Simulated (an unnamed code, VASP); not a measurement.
# Li2S: VASP beside the unnamed code, part 2 of 2

Wanted: the spread between two codes on one cell, functional and k mesh.  The cell comes out of the VASP series on this material, whose earlier steps may have relaxed, scaled or displaced it; both programs get it as it stands.

VASP 6.6.1 and the unnamed code.

So far. Step 4 (Comparison): The walks stopped with 0.05 GPa left in the unnamed code and 0.00 GPa in VASP; each walk ends within a tolerance, so the volume difference is uncertain by about these residues over the bulk modulus, most in soft cells.

## (5) the unnamed code: relaxation of cell and atoms, r2SCAN with rVV10

Level of this step: the unnamed code beside VASP: Kohn-Sham DFT, plane waves, r2SCAN with rVV10 (unnamed code).

The relaxed volume is the usual yardstick between codes: its relative difference is about their pressure difference at one cell divided by the bulk modulus. The cell compared in this pair holds 45.31 Å³, against 46.29 Å³ for the pair before.

The cell comes out of the VASP series on this material, whose earlier steps may have relaxed, scaled or displaced it; both programs get it as it stands.

File input.yaml:

```yaml
crystal:
  lattice:
    - [0.0, 2.829525451, 2.829525451]
    - [2.829525451, 0.0, 2.829525451]
    - [2.829525451, 2.829525451, 0.0]
  atoms:
    - { symbol: S, position: [0.0, 0.0, 0.0] }
    - { symbol: Li, position: [0.75, 0.75, 0.75] }
    - { symbol: Li, position: [0.25, 0.25, 0.25] }
hamiltonian:
  xc: r2scan
  pseudopotentials: { kind: paw }
  dispersion: rvv10
kpoints:
  mp_grid: { grid: [6, 6, 6] }
scf:
  occupations: { method: gaussian, width: 0.03 }
relax:
  f_tol: 0.01
  max_steps: 60
  cell: { stress_tol: 0.05 }
output:
  forces: true
  stress: true
```

Command:

```bash
dft run input.yaml --threads 4 --pin off --max-ram 9216MiB --backend cpu --events-out ev --progress --plain --runs-dir out
```

Numbers of over 12 decimals in the logs are rounded to 6 here.

Output:

```text
[...]
Crystal: 3 atoms, lattice volume = 45.308 Å³
Basis set: ecut = 500 eV, 1139 PW (Γ), exchange–correlation on 144×144×144 points (64 copies of the dense FFT grid, shifted against one another)
Bands: 10, of which v1, the nominal top of the filled ones, is band 6 counted from 1 (5 counted from 0)
Symmetry: 48 space group operations
[...]
k-points: 16 of 216
[...]
-0.000000      -0.000000       0.000884
  P = ⅓ Tr σ = 0.0009 GPa (0.009 kbar)
--- Relaxed structure (3 steps of the walk, 3 accepted, 1 SCFs on fresh bases) ---
[...]
cell:  # Å, volume = 45.6298 Å³
    - [0, 2.836217, 2.836217]
    - [2.836217, 0, 2.836217]
    - [2.836217, 2.836217, 0]
  atoms:
    - { symbol: S, position: [0, 0, 0] }
    - { symbol: Li, position: [0.75, 0.75, 0.75] }
    - { symbol: Li, position: [0.250000, 0.250000, 0.250000] }
[key lines of the parts left out:]
SCF converged after 4 iterations
Free energy (F): -1319.857218 eV
Fermi energy:    4.057875 eV
```

The job ended after 4.1 s (4 threads of Arm Neoverse V1, shared host; peak memory 0.52 GiB; 15 s of CPU time).

## (6) VASP: relaxation of cell and atoms, r2SCAN with rVV10

The same cell, functional, mesh and smearing now go to VASP, with its own data sets and cutoff.

File INCAR:

```
SYSTEM = Li2S
PREC = Accurate
ENCUT = 650
EDIFF = 1E-06
NELM = 100
ISMEAR = 0
SIGMA = 0.03
LREAL = .FALSE.
ALGO = Normal
METAGGA = R2SCAN
LUSE_VDW = .TRUE.
IVDW_NL = 2
BPARAM = 11.95
CPARAM = 0.0093
LASPH = .TRUE.
NBANDS = 12
LORBIT = 11
LWAVE = .FALSE.
LCHARG = .FALSE.
KPAR = 4
IBRION = 2
NSW = 50
ISIF = 3
EDIFFG = -0.006
```

File POSCAR:

```
Li2S
1.0
    0.0000000000      2.8295254510      2.8295254510
    2.8295254510      0.0000000000      2.8295254510
    2.8295254510      2.8295254510      0.0000000000
S Li
1 2
Direct
    0.0000000000      0.0000000000      0.0000000000
    0.7500000000      0.7500000000      0.7500000000
    0.2500000000      0.2500000000      0.2500000000
```

File KPOINTS:

```
Automatic mesh
0
Gamma
6 6 6
0 0 0
```

The projector-augmented-wave data sets are S and Li_sv (PBE family, release 64).

Command:

```bash
mpirun -np 4 vasp_std
```

Output:

```text
[banner, memory and clock lines left out]
running    4 mpi-ranks, on    1 nodes
[...]
|                                                                             |
|               ----> ADVICE to this user running VASP <----                  |
|                                                                             |
|     You have switched on vdW-DFT.                                           |
|     This routine was written and supplied by Jiri Klimes. We recommend      |
|     that you carefully read and cite the following publications:            |
|       J. Klimes, D.R. Bowler, A. Michelides                                 |
|          J. Phys.: Cond Matt. 22 022201 (2010)                              |
|       J. Klimes, D.R. Bowler, A. Michelides                                 |
|          Phys. Rev. B. 83, 195131 (2011)                                    |
|     and references therein.                                                 |
|                                                                             |

[...]
Total rVV10 correction in eV:      0.3189511    12.4651792
Total rVV10 correction in eV:      0.3189511    12.4651792
Total rVV10 correction in eV:      0.3189511    12.4651792
DAV:   3    -0.170627458078E+02    0.43093E-04   -0.15070E-04   436   0.697E-02    0.213E-02
Total rVV10 correction in eV:      0.3189529    12.4651792
Total rVV10 correction in eV:      0.3189529    12.4651792
Total rVV10 correction in eV:      0.3189529    12.4651792
Total rVV10 correction in eV:      0.3189529    12.4651792
DAV:   4    -0.170627455767E+02    0.23112E-06   -0.48688E-06   456   0.169E-02
Total rVV10 correction in eV:      0.3189219    12.4651792
Total rVV10 correction in eV:      0.3189219    12.4651792
Total rVV10 correction in eV:      0.3189219    12.4651792
Total rVV10 correction in eV:      0.3189219    12.4651792
Total rVV10 correction in eV:      0.3189236    12.4651792
Total rVV10 correction in eV:      0.3189236    12.4651792
Total rVV10 correction in eV:      0.3189236    12.4651792
Total rVV10 correction in eV:      0.3189236    12.4651792
   2 F= -.17062746E+02 E0= -.17062746E+02  d E =0.431262E-04
 trial-energy change:    0.000043  1 .order   -0.000027   -0.000085    0.000031
 step:   0.7316(harm=  0.7316)  dis= 0.00000  next Energy=   -17.062820 (dE=-0.310E-04)
 reached required accuracy - stopping structural energy minimisation
```

OUTCAR, selected parts (step 6):

```text
  Total        0.0153696      0.0153696      0.0153696      0.0000000      0.0000000      0.0000000
  in kB        0.5446053      0.5446053      0.5446053      0.0000000      0.0000000      0.0000000
  external PRESSURE =       0.5446053 kB  Pullay stress =       0.0000000 kB

 POSITION                                       TOTAL-FORCE (eV/Angst)
 -----------------------------------------------------------------------------------
      2.82762      0.00000      2.82762        -0.000000      0.000000      0.000000
      4.24143      4.24143      4.24143        -0.000000     -0.000000     -0.000000
      1.41381      1.41381      1.41381         0.000000      0.000000      0.000000
 -----------------------------------------------------------------------------------
    total drift:                               -0.000000      0.000000      0.000000

  FREE ENERGIE OF THE ION-ELECTRON SYSTEM (eV)
  ---------------------------------------------------
  free  energy   TOTEN  =       -17.0627455767 eV

  energy  without entropy=      -17.0627455767  energy(sigma->0) =      -17.06274558

[... 2 parts as in an earlier step ...]

[... 2 further parts left out ...]
[key lines of the parts left out:]
E-fermi :   1.5817
```

## (7) Comparison

What differs besides the data sets and the points named for the pairs above, as far as they apply: VASP keeps PBE cores, the unnamed code makes them for the functional; the cutoff is 500 eV in the unnamed code and 650 eV in VASP. Total energies have different zeros and are not compared.

Compared:

| quantity | unnamed code | VASP | difference |
| --- | --- | --- | --- |
| volume (Å³) | 45.63 | 45.22 | +0.92 % |
| edge a after relaxation, in the typed setting (Å) | 4.011 | 3.999 | +0.30 % |

The walks stopped with 0.00 GPa left in the unnamed code and 0.05 GPa in VASP; each walk ends within a tolerance, so the volume difference is uncertain by about these residues over the bulk modulus, most in soft cells.

## (8) What came out

| Quantity | Value |
| --- | --- |
| difference in volume (relaxation of cell and atoms, PBE) | 0.35 % |
| difference in volume (relaxation of cell and atoms, r2SCAN with rVV10) | 0.92 % |

What this shows: The difference in volume is 0.92 % (relaxation of cell and atoms, r2SCAN with rVV10), within the 1.2 % picked in this series as the mark of a large difference, as far as the stopping tolerances let one tell. Differences of this kind measure data sets and numerical settings, not the functional's error against experiment.

[Lines on the potential files, build, host, timing and source positions are cut from VASP's logs without a mark.]

[Logs are printed without paths, hosts, clocks, repeated set-up lines and the standing remarks that a program may print on its own settings, such as how far it seeks lower states.]

[Hosts, paths, dates, database ids (printed as entryN), source tags and the programs' standing remarks are cut or masked in the printed files.]
